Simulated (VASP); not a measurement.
# A VASP study of MnSb (PBE + U): structure first, properties next, part 11 of 13

What structure does MnSb take at this level, and what are its properties? The start is a cell from a database of measured crystal structures.

VASP 6.6.1, plane waves and PAW; the level of theory is named at each step.

Still holding for the runs below: The magnetic order is the lowest of the few collinear ones that converged above; longer or canted patterns were not tried. The k-mesh is coarse for a metal. A U on the itinerant d states of such a compound is hard to justify; it moves the bands at the Fermi level and favours large moments.

So far, pressure (GPa): step 2 (magnetic order: ferromagnetic) 7.32; step 9 (second relaxation) 0.0232; step 10 (single point with fields (PBE + U)) 0.0198; step 11 (bands along the symmetry lines (PBE + U)) 0.0230; step 12 (density of states (PBE + U)) -0.129.

The database entry behind the starting cell differs from later determinations by our own check (a about 0.5 % long), so it need not match the best structure at ambient conditions.

**13. Volume scan with PBE + U, volume scale 0.94**

Level of this step: PBE, DFT+U (Mn d 4 eV), spin-polarised from a ferromagnetic start; plane waves and PAW (Mn_pv, Sb) (VASP).

An equation of state needs energies on both sides of the minimum, all on one mesh and cutoff.

Input file INCAR:

```
SYSTEM = MnSb
PREC = Accurate
ENCUT = 400
EDIFF = 1E-06
NELM = 100
ISMEAR = 0
SIGMA = 0.05
LREAL = .FALSE.
ALGO = Normal
GGA = PE
NBANDS = 31
ISPIN = 2
MAGMOM = 4.328 4.328 -0.205 -0.205
LDAU = .TRUE.
LDAUTYPE = 2
LDAUL = 2 -1
LDAUU = 4 0
LDAUJ = 0 0
LDAUPRINT = 1
LASPH = .TRUE.
LMAXMIX = 4
LORBIT = 11
LWAVE = .FALSE.
LCHARG = .FALSE.
KPAR = 8
ISIF = 2
```

Input file POSCAR:

```
MnSb
1.0
    4.1867757141      0.0000000000      0.0000000000
   -2.0933878570      3.6258541283      0.0000000000
    0.0000000000      0.0000000000      5.9535348253
Mn Sb
2 2
Direct
    0.0000000000      0.0000000000      0.0000000000
    0.0000000000      0.0000000000      0.5000000000
    0.3333333333      0.6666666667      0.2500000000
    0.6666666667      0.3333333333      0.7500000000
```

Input file KPOINTS:

```
Automatic mesh
0
Gamma
6 6 4
0 0 0
```

Potentials, in the order of the species: Mn_pv and Sb (PBE family, release 64).

Launch:

```
$ mpirun -np 8 vasp_std
```

The program printed:

```text
[... set-up lines as in an earlier step ...]
 entering main loop
       N       E                     dE             d eps       ncg     rms          rms(c)
DAV:   1     0.280695176343E+03    0.28070E+03   -0.16481E+04  2980   0.946E+02
DAV:   2    -0.795342821112E+01   -0.28865E+03   -0.27687E+03  2842   0.296E+02
DAV:   3    -0.215351516459E+02   -0.13582E+02   -0.13384E+02  3118   0.746E+01
DAV:   4    -0.217598733733E+02   -0.22472E+00   -0.22442E+00  2822   0.956E+00
DAV:   5    -0.217653263695E+02   -0.54530E-02   -0.54530E-02  3060   0.159E+00    0.129E+01
DAV:   6    -0.222752462202E+02   -0.50992E+00   -0.15736E+01  2800   0.411E+01    0.170E+01
DAV:   7    -0.223774960666E+02   -0.10225E+00   -0.22790E+00  2758   0.152E+01    0.683E+00
DAV:   8    -0.223700702400E+02    0.74258E-02   -0.22439E-01  3027   0.422E+00    0.374E+00
DAV:   9    -0.223639962588E+02    0.60740E-02   -0.51540E-02  2869   0.187E+00    0.107E+00
DAV:  10    -0.223699099657E+02   -0.59137E-02   -0.99450E-03  2935   0.100E+00    0.358E-01
DAV:  11    -0.223705061579E+02   -0.59619E-03   -0.23821E-03  3040   0.340E-01    0.148E-01
DAV:  12    -0.223705749093E+02   -0.68751E-04   -0.33630E-04  2800   0.167E-01    0.865E-02
DAV:  13    -0.223706262932E+02   -0.51384E-04   -0.55664E-05  2923   0.576E-02    0.262E-02
DAV:  14    -0.223706298899E+02   -0.35966E-05   -0.12514E-05  2875   0.232E-02    0.110E-02
DAV:  15    -0.223706299742E+02   -0.84390E-07   -0.18642E-06  2023   0.119E-02
   1 F= -.22370630E+02 E0= -.22369319E+02  d E =-.262280E-02  mag=     8.1593
```

Elapsed: 19 s, on 8 MPI ranks of Intel Xeon 6975P-C (Granite Rapids), shared host; peak memory 1.9 GiB.

Parts of OUTCAR (step 13):

```text
   ENCUT  =  400.0 eV  29.40 Ry    5.42 a.u.   6.83  6.83  9.71*2*pi/ulx,y,z

   NELECT =      36.0000    total number of electrons

atom =   1  type =  1  l = 2

 onsite density matrix

spin component  1

  0.9135 -0.0000 -0.0000  0.0101 -0.0000
 -0.0000  0.9096 -0.0000  0.0000  0.0101
 -0.0000 -0.0000  0.9145 -0.0000 -0.0000
  0.0101  0.0000 -0.0000  0.9096  0.0000
 -0.0000  0.0101 -0.0000  0.0000  0.9135

spin component  2

  0.0661  0.0000 -0.0000 -0.0574  0.0000
  0.0000  0.0970  0.0000  0.0000 -0.0574
 -0.0000  0.0000  0.0464  0.0000 -0.0000
 -0.0574  0.0000  0.0000  0.0970 -0.0000
  0.0000 -0.0574 -0.0000 -0.0000  0.0661

 occupancies and eigenvectors

  o =  0.0221  v =  0.0000  0.0000  0.0000  0.0000  0.0000 -0.2748  0.5707  0.0000 -0.2106  0.7446      0.0000  0.0000  0.0000  0.0000  0.0000  0.0000  0.0000  0.0000  0.0000  0.0000
  o =  0.0221  v =  0.0000  0.0000  0.0000  0.0000  0.0000 -0.7446 -0.2106 -0.0000 -0.5707 -0.2748      0.0000  0.0000  0.0000  0.0000  0.0000  0.0000  0.0000  0.0000  0.0000  0.0000
  o =  0.0464  v =  0.0000  0.0000  0.0000  0.0000  0.0000  0.0000  0.0000 -1.0000  0.0000  0.0000      0.0000  0.0000  0.0000  0.0000  0.0000  0.0000  0.0000  0.0000  0.0000  0.0000
  o =  0.1410  v =  0.0000  0.0000  0.0000  0.0000  0.0000  0.2110  0.7444  0.0000 -0.2753 -0.5706      0.0000  0.0000  0.0000  0.0000  0.0000  0.0000  0.0000  0.0000  0.0000  0.0000
  o =  0.1410  v =  0.0000  0.0000  0.0000  0.0000  0.0000 -0.5706  0.2753  0.0000  0.7444 -0.2110      0.0000  0.0000  0.0000  0.0000  0.0000  0.0000  0.0000  0.0000  0.0000  0.0000
  o =  0.9013  v = -0.2207 -0.7238  0.0000  0.2678  0.5964  0.0000  0.0000  0.0000  0.0000  0.0000      0.0000  0.0000  0.0000  0.0000  0.0000  0.0000  0.0000  0.0000  0.0000  0.0000
  o =  0.9013  v =  0.5964 -0.2678  0.0000 -0.7238  0.2207  0.0000  0.0000  0.0000  0.0000  0.0000      0.0000  0.0000  0.0000  0.0000  0.0000  0.0000  0.0000  0.0000  0.0000  0.0000
  o =  0.9145  v =  0.0000  0.0000  1.0000  0.0000  0.0000  0.0000  0.0000  0.0000  0.0000  0.0000      0.0000  0.0000  0.0000  0.0000  0.0000  0.0000  0.0000  0.0000  0.0000  0.0000
  o =  0.9218  v = -0.2678  0.5964 -0.0000 -0.2207  0.7238  0.0000  0.0000  0.0000  0.0000  0.0000      0.0000  0.0000  0.0000  0.0000  0.0000  0.0000  0.0000  0.0000  0.0000  0.0000
  o =  0.9218  v =  0.7238  0.2207 -0.0000  0.5964  0.2678  0.0000  0.0000  0.0000  0.0000  0.0000      0.0000  0.0000  0.0000  0.0000  0.0000  0.0000  0.0000  0.0000  0.0000  0.0000

atom =   2  type =  1  l = 2

 onsite density matrix

spin component  1

  0.9135  0.0000 -0.0000 -0.0101 -0.0000
  0.0000  0.9096  0.0000  0.0000 -0.0101
 -0.0000  0.0000  0.9145  0.0000 -0.0000
 -0.0101  0.0000  0.0000  0.9096 -0.0000
 -0.0000 -0.0101 -0.0000 -0.0000  0.9135

spin component  2

  0.0661 -0.0000 -0.0000  0.0574  0.0000
 -0.0000  0.0970 -0.0000  0.0000  0.0574
 -0.0000 -0.0000  0.0464 -0.0000 -0.0000
  0.0574  0.0000 -0.0000  0.0970  0.0000
  0.0000  0.0574 -0.0000  0.0000  0.0661

 occupancies and eigenvectors

  o =  0.0221  v =  0.0000  0.0000  0.0000  0.0000  0.0000  0.2751  0.5706 -0.0000 -0.2109 -0.7445      0.0000  0.0000  0.0000  0.0000  0.0000  0.0000  0.0000  0.0000  0.0000  0.0000
  o =  0.0221  v =  0.0000  0.0000  0.0000  0.0000  0.0000  0.7445 -0.2109  0.0000 -0.5706  0.2751      0.0000  0.0000  0.0000  0.0000  0.0000  0.0000  0.0000  0.0000  0.0000  0.0000
  o =  0.0464  v =  0.0000  0.0000  0.0000  0.0000  0.0000  0.0000 -0.0000 -1.0000 -0.0000  0.0000      0.0000  0.0000  0.0000  0.0000  0.0000  0.0000  0.0000  0.0000  0.0000  0.0000
  o =  0.1410  v =  0.0000  0.0000  0.0000  0.0000  0.0000  0.2110 -0.7444  0.0000  0.2753 -0.5706      0.0000  0.0000  0.0000  0.0000  0.0000  0.0000  0.0000  0.0000  0.0000  0.0000
  o =  0.1410  v =  0.0000  0.0000  0.0000  0.0000  0.0000 -0.5706 -0.2753  0.0000 -0.7444 -0.2110      0.0000  0.0000  0.0000  0.0000  0.0000  0.0000  0.0000  0.0000  0.0000  0.0000
  o =  0.9013  v = -0.2207  0.7238  0.0000 -0.2678  0.5964  0.0000  0.0000  0.0000  0.0000  0.0000      0.0000  0.0000  0.0000  0.0000  0.0000  0.0000  0.0000  0.0000  0.0000  0.0000
  o =  0.9013  v =  0.5964  0.2678  0.0000  0.7238  0.2207  0.0000  0.0000  0.0000  0.0000  0.0000      0.0000  0.0000  0.0000  0.0000  0.0000  0.0000  0.0000  0.0000  0.0000  0.0000
  o =  0.9145  v =  0.0000 -0.0000  1.0000 -0.0000  0.0000  0.0000  0.0000  0.0000  0.0000  0.0000      0.0000  0.0000  0.0000  0.0000  0.0000  0.0000  0.0000  0.0000  0.0000  0.0000
  o =  0.9218  v = -0.2678 -0.5964 -0.0000  0.2207  0.7238  0.0000  0.0000  0.0000  0.0000  0.0000      0.0000  0.0000  0.0000  0.0000  0.0000  0.0000  0.0000  0.0000  0.0000  0.0000
  o =  0.9218  v =  0.7238 -0.2207 -0.0000 -0.5964  0.2678  0.0000  0.0000  0.0000  0.0000  0.0000      0.0000  0.0000  0.0000  0.0000  0.0000  0.0000  0.0000  0.0000  0.0000  0.0000

 E-fermi :   7.2068

 spin component 1
 k-point     1 :       0.0000    0.0000    0.0000
  band No.  band energies     occupation
    ...
     15       2.5046      1.00000
     16       2.5046      1.00000
     17       2.9394      1.00000
     18       2.9394      1.00000
     19       4.3475      1.00000
     20       7.7551      0.00000
     21       7.7551      0.00000
     22       8.8005      0.00000
     23       8.8005      0.00000
     24       9.7432      0.00000
    ...

 k-point     2 :       0.1667   -0.0000    0.0000
  band No.  band energies     occupation
    ...
     17       2.9081      1.00000
     18       2.9384      1.00000
     19       4.3525      1.00000
     20       5.6745      1.00000
     21       6.7905      1.00000
     22       7.5821      0.00000
     23       9.3379      0.00000
     24       9.4459      0.00000
     25      11.2525      0.00000
     26      11.8757      0.00000
    ...

  Total        2.0413050      2.0413050      2.2732811      0.0000000      0.0000000      0.0000000
  in kB       36.1870811     36.1870811     40.2994196      0.0000000      0.0000000      0.0000000
  external PRESSURE =      37.5578606 kB  Pullay stress =       0.0000000 kB

 POSITION                                       TOTAL-FORCE (eV/Angst)
 -----------------------------------------------------------------------------------
      0.00000      0.00000      0.00000        -0.000000      0.000000     -0.000000
      0.00000      0.00000      2.97677        -0.000000      0.000000     -0.000000
     -0.00000      2.41724      1.48838        -0.000000     -0.000000      0.000000
      2.09339      1.20862      4.46515         0.000000     -0.000000     -0.000000
 -----------------------------------------------------------------------------------
    total drift:                               -0.000000      0.000000     -0.000000

  FREE ENERGIE OF THE ION-ELECTRON SYSTEM (eV)
  ---------------------------------------------------
  free  energy   TOTEN  =       -22.3706299742 eV

  energy  without entropy=      -22.3680071743  energy(sigma->0) =      -22.36931857

 magnetization (x)
# of ion       s       p       d       tot
------------------------------------------
    1        0.049   0.032   4.179   4.260
    2        0.049   0.032   4.179   4.260
    3        0.016  -0.223   0.005  -0.203
    4        0.016  -0.223   0.005  -0.203
--------------------------------------------------
tot          0.130  -0.384   8.367   8.114

[... 4 parts as in an earlier step ...]

[... 17 further parts left out ...]
```

The scan keeps the cell's shape and the fractional positions fixed.

This step gave:

```yaml
bands: 31
irreducible_k_points: 21
free_energy_toten: -22.37 eV
energy_at_zero_smearing: -22.37 eV
fermi_energy: 7.207 eV
pressure: 3.756 GPa
moment_of_the_cell_from_the_last_line_of_the_log: 8.159 μB
```

Spin moment in the PAW sphere by atom:

```tsv
atom	spin moment in the PAW sphere (μB)
Mn1	4.26
Mn2	4.26
Sb3	-0.20
Sb4	-0.20
```

The pressure here is 3.76 GPa.

**14. Volume scan with PBE + U, volume scale 0.96**

INCAR is that of step 13.

Input file POSCAR:

```
MnSb
1.0
    4.2162610216      0.0000000000      0.0000000000
   -2.1081305107      3.6513891537      0.0000000000
    0.0000000000      0.0000000000      5.9954625083
Mn Sb
2 2
Direct
    0.0000000000      0.0000000000      0.0000000000
    0.0000000000      0.0000000000      0.5000000000
    0.3333333333      0.6666666667      0.2500000000
    0.6666666667      0.3333333333      0.7500000000
```

KPOINTS is that of step 13.

Launch:

```
$ mpirun -np 8 vasp_std
```

The program printed:

```text
[... set-up lines as in an earlier step ...]
 entering main loop
       N       E                     dE             d eps       ncg     rms          rms(c)
DAV:   1     0.280735580052E+03    0.28074E+03   -0.16528E+04  2948   0.944E+02
DAV:   2    -0.776807161425E+01   -0.28850E+03   -0.27584E+03  2821   0.297E+02
DAV:   3    -0.215559026588E+02   -0.13788E+02   -0.13593E+02  3119   0.748E+01
DAV:   4    -0.217777677380E+02   -0.22187E+00   -0.22167E+00  2800   0.951E+00
DAV:   5    -0.217834373987E+02   -0.56697E-02   -0.56696E-02  3111   0.163E+00    0.127E+01
DAV:   6    -0.222977624400E+02   -0.51433E+00   -0.15951E+01  2807   0.411E+01    0.170E+01
DAV:   7    -0.224229930681E+02   -0.12523E+00   -0.22665E+00  2765   0.149E+01    0.681E+00
DAV:   8    -0.224119513910E+02    0.11042E-01   -0.22558E-01  3035   0.425E+00    0.371E+00
DAV:   9    -0.224062496446E+02    0.57017E-02   -0.53737E-02  2904   0.193E+00    0.104E+00
DAV:  10    -0.224119750914E+02   -0.57254E-02   -0.10433E-02  2950   0.104E+00    0.353E-01
DAV:  11    -0.224125239502E+02   -0.54886E-03   -0.22819E-03  3038   0.325E-01    0.152E-01
DAV:  12    -0.224125896478E+02   -0.65698E-04   -0.31007E-04  2807   0.160E-01    0.876E-02
DAV:  13    -0.224126399188E+02   -0.50271E-04   -0.54026E-05  2959   0.580E-02    0.275E-02
DAV:  14    -0.224126444015E+02   -0.44827E-05   -0.13437E-05  2891   0.246E-02    0.102E-02
DAV:  15    -0.224126446285E+02   -0.22692E-06   -0.18408E-06  2101   0.119E-02
   1 F= -.22412645E+02 E0= -.22411214E+02  d E =-.286223E-02  mag=     8.2110
```

Run time: 18 s. Hardware: 8 MPI ranks; peak memory 1.9 GiB.

OUTCAR, selected parts (step 14):

```text
   ENCUT  =  400.0 eV  29.40 Ry    5.42 a.u.   6.88  6.88  9.78*2*pi/ulx,y,z

   NELECT =      36.0000    total number of electrons

atom =   1  type =  1  l = 2

 onsite density matrix

spin component  1

  0.9147 -0.0000 -0.0000  0.0096  0.0000
 -0.0000  0.9113  0.0000  0.0000  0.0096
 -0.0000  0.0000  0.9155 -0.0000  0.0000
  0.0096  0.0000 -0.0000  0.9113  0.0000
  0.0000  0.0096  0.0000  0.0000  0.9147

spin component  2

  0.0634  0.0000 -0.0000 -0.0554 -0.0000
  0.0000  0.0937 -0.0000  0.0000 -0.0554
 -0.0000 -0.0000  0.0413  0.0000  0.0000
 -0.0554  0.0000  0.0000  0.0937 -0.0000
 -0.0000 -0.0554  0.0000 -0.0000  0.0634

 occupancies and eigenvectors

  o =  0.0211  v =  0.0000  0.0000  0.0000  0.0000  0.0000 -0.5846  0.4111 -0.0000 -0.4461  0.5387      0.0000  0.0000  0.0000  0.0000  0.0000  0.0000  0.0000  0.0000  0.0000  0.0000
  o =  0.0211  v =  0.0000  0.0000  0.0000  0.0000  0.0000 -0.5387 -0.4461 -0.0000 -0.4111 -0.5846      0.0000  0.0000  0.0000  0.0000  0.0000  0.0000  0.0000  0.0000  0.0000  0.0000
  o =  0.0413  v =  0.0000  0.0000  0.0000  0.0000  0.0000  0.0000 -0.0000 -1.0000  0.0000 -0.0000      0.0000  0.0000  0.0000  0.0000  0.0000  0.0000  0.0000  0.0000  0.0000  0.0000
  o =  0.1360  v =  0.0000  0.0000  0.0000  0.0000  0.0000 -0.4463 -0.5385  0.0000  0.5848  0.4109      0.0000  0.0000  0.0000  0.0000  0.0000  0.0000  0.0000  0.0000  0.0000  0.0000
  o =  0.1360  v =  0.0000  0.0000  0.0000  0.0000  0.0000  0.4109 -0.5848 -0.0000 -0.5385  0.4463      0.0000  0.0000  0.0000  0.0000  0.0000  0.0000  0.0000  0.0000  0.0000  0.0000
  o =  0.9033  v =  0.4727  0.5190  0.0000 -0.5637 -0.4353  0.0000  0.0000  0.0000  0.0000  0.0000      0.0000  0.0000  0.0000  0.0000  0.0000  0.0000  0.0000  0.0000  0.0000  0.0000
  o =  0.9033  v =  0.4353 -0.5637  0.0000 -0.5190  0.4727  0.0000  0.0000  0.0000  0.0000  0.0000      0.0000  0.0000  0.0000  0.0000  0.0000  0.0000  0.0000  0.0000  0.0000  0.0000
  o =  0.9155  v =  0.0000 -0.0000  1.0000  0.0000 -0.0000  0.0000  0.0000  0.0000  0.0000  0.0000      0.0000  0.0000  0.0000  0.0000  0.0000  0.0000  0.0000  0.0000  0.0000  0.0000
  o =  0.9227  v =  0.5637 -0.4353 -0.0000  0.4727 -0.5190  0.0000  0.0000  0.0000  0.0000  0.0000      0.0000  0.0000  0.0000  0.0000  0.0000  0.0000  0.0000  0.0000  0.0000  0.0000
  o =  0.9227  v =  0.5190  0.4727 -0.0000  0.4353  0.5637  0.0000  0.0000  0.0000  0.0000  0.0000      0.0000  0.0000  0.0000  0.0000  0.0000  0.0000  0.0000  0.0000  0.0000  0.0000

atom =   2  type =  1  l = 2

 onsite density matrix

spin component  1

  0.9147  0.0000 -0.0000 -0.0096  0.0000
  0.0000  0.9113 -0.0000  0.0000 -0.0096
 -0.0000 -0.0000  0.9155  0.0000  0.0000
 -0.0096  0.0000  0.0000  0.9113 -0.0000
  0.0000 -0.0096  0.0000 -0.0000  0.9147

spin component  2

  0.0634 -0.0000 -0.0000  0.0554 -0.0000
 -0.0000  0.0937  0.0000  0.0000  0.0554
 -0.0000  0.0000  0.0413 -0.0000  0.0000
  0.0554  0.0000 -0.0000  0.0937  0.0000
 -0.0000  0.0554  0.0000  0.0000  0.0634

 occupancies and eigenvectors

  o =  0.0211  v =  0.0000  0.0000  0.0000  0.0000  0.0000 -0.5849 -0.4108 -0.0000  0.4463  0.5384      0.0000  0.0000  0.0000  0.0000  0.0000  0.0000  0.0000  0.0000  0.0000  0.0000
  o =  0.0211  v =  0.0000  0.0000  0.0000  0.0000  0.0000 -0.5384  0.4463 -0.0000  0.4108 -0.5849      0.0000  0.0000  0.0000  0.0000  0.0000  0.0000  0.0000  0.0000  0.0000  0.0000
  o =  0.0413  v =  0.0000  0.0000  0.0000  0.0000  0.0000  0.0000  0.0000 -1.0000 -0.0000 -0.0000      0.0000  0.0000  0.0000  0.0000  0.0000  0.0000  0.0000  0.0000  0.0000  0.0000
  o =  0.1360  v =  0.0000  0.0000  0.0000  0.0000  0.0000 -0.4463  0.5385  0.0000 -0.5848  0.4109      0.0000  0.0000  0.0000  0.0000  0.0000  0.0000  0.0000  0.0000  0.0000  0.0000
  o =  0.1360  v =  0.0000  0.0000  0.0000  0.0000  0.0000  0.4109  0.5848 -0.0000  0.5385  0.4463      0.0000  0.0000  0.0000  0.0000  0.0000  0.0000  0.0000  0.0000  0.0000  0.0000
  o =  0.9033  v =  0.4727 -0.5190  0.0000  0.5637 -0.4353  0.0000  0.0000  0.0000  0.0000  0.0000      0.0000  0.0000  0.0000  0.0000  0.0000  0.0000  0.0000  0.0000  0.0000  0.0000
  o =  0.9033  v =  0.4353  0.5637  0.0000  0.5190  0.4727  0.0000  0.0000  0.0000  0.0000  0.0000      0.0000  0.0000  0.0000  0.0000  0.0000  0.0000  0.0000  0.0000  0.0000  0.0000
  o =  0.9155  v =  0.0000  0.0000  1.0000 -0.0000 -0.0000  0.0000  0.0000  0.0000  0.0000  0.0000      0.0000  0.0000  0.0000  0.0000  0.0000  0.0000  0.0000  0.0000  0.0000  0.0000
  o =  0.9227  v =  0.5637  0.4353 -0.0000 -0.4727 -0.5190  0.0000  0.0000  0.0000  0.0000  0.0000      0.0000  0.0000  0.0000  0.0000  0.0000  0.0000  0.0000  0.0000  0.0000  0.0000
  o =  0.9227  v =  0.5190 -0.4727 -0.0000 -0.4353  0.5637  0.0000  0.0000  0.0000  0.0000  0.0000      0.0000  0.0000  0.0000  0.0000  0.0000  0.0000  0.0000  0.0000  0.0000  0.0000

 E-fermi :   6.9584

 spin component 1
 k-point     1 :       0.0000    0.0000    0.0000
  band No.  band energies     occupation
    ...
     15       2.2592      1.00000
     16       2.2592      1.00000
     17       2.6704      1.00000
     18       2.6704      1.00000
     19       4.0672      1.00000
     20       7.4993      0.00000
     21       7.4993      0.00000
     22       8.4998      0.00000
     23       8.4998      0.00000
     24       9.4403      0.00000
    ...

 k-point     2 :       0.1667    0.0000    0.0000
  band No.  band energies     occupation
    ...
     17       2.6406      1.00000
     18       2.6692      1.00000
     19       4.0802      1.00000
     20       5.4325      1.00000
     21       6.5530      1.00000
     22       7.2869      0.00000
     23       9.0275      0.00000
     24       9.1505      0.00000
     25      10.9670      0.00000
     26      11.5031      0.00000
    ...

  Total        1.3426599      1.3426599      1.4713946      0.0000000      0.0000000      0.0000000
  in kB       23.3060303     23.3060303     25.5406196      0.0000000      0.0000000      0.0000000
  external PRESSURE =      24.0508934 kB  Pullay stress =       0.0000000 kB

 POSITION                                       TOTAL-FORCE (eV/Angst)
 -----------------------------------------------------------------------------------
      0.00000      0.00000      0.00000         0.000000      0.000000     -0.000000
      0.00000      0.00000      2.99773         0.000000      0.000000     -0.000000
     -0.00000      2.43426      1.49887        -0.000000      0.000000     -0.000000
      2.10813      1.21713      4.49660         0.000000     -0.000000      0.000000
 -----------------------------------------------------------------------------------
    total drift:                               -0.000000      0.000000     -0.000000

  FREE ENERGIE OF THE ION-ELECTRON SYSTEM (eV)
  ---------------------------------------------------
  free  energy   TOTEN  =       -22.4126446285 eV

  energy  without entropy=      -22.4097823952  energy(sigma->0) =      -22.41121351

 magnetization (x)
# of ion       s       p       d       tot
------------------------------------------
    1        0.051   0.031   4.203   4.285
    2        0.051   0.031   4.203   4.285
    3        0.016  -0.224   0.005  -0.203
    4        0.016  -0.224   0.005  -0.203
--------------------------------------------------
tot          0.133  -0.384   8.415   8.164

[... 5 parts as in an earlier step ...]

[... 16 further parts left out ...]
```

This step gave:

| Quantity | Value |
| --- | --- |
| free energy (TOTEN) | -22.41 eV |
| energy at zero smearing | -22.41 eV |
| Fermi energy | 6.958 eV |
| pressure | 2.405 GPa |
| moment of the cell, from the last line of the log | 8.211 μB |

The pressure falls from 3.76 to 2.41 GPa.

The run ends at a pressure of 2.41 GPa.

(Continued in part 12 of 13.)

[Lines on the potential files, build, host, timing and source positions are cut from VASP's logs without a mark.]

[Logs are printed without paths, hosts, clocks, repeated set-up lines and the standing remarks that a program may print on its own settings, such as how far it seeks lower states.]

[Hosts, paths, dates, database ids (printed as entryN), source tags and the programs' standing remarks are cut or masked in the printed files.]

[A measured line is paired with the nearest computed mode of its activity, which favours agreement.]

[In band tables of VASP the shares of atoms and orbitals are scaled to a sum of 1 inside the atoms' spheres.]
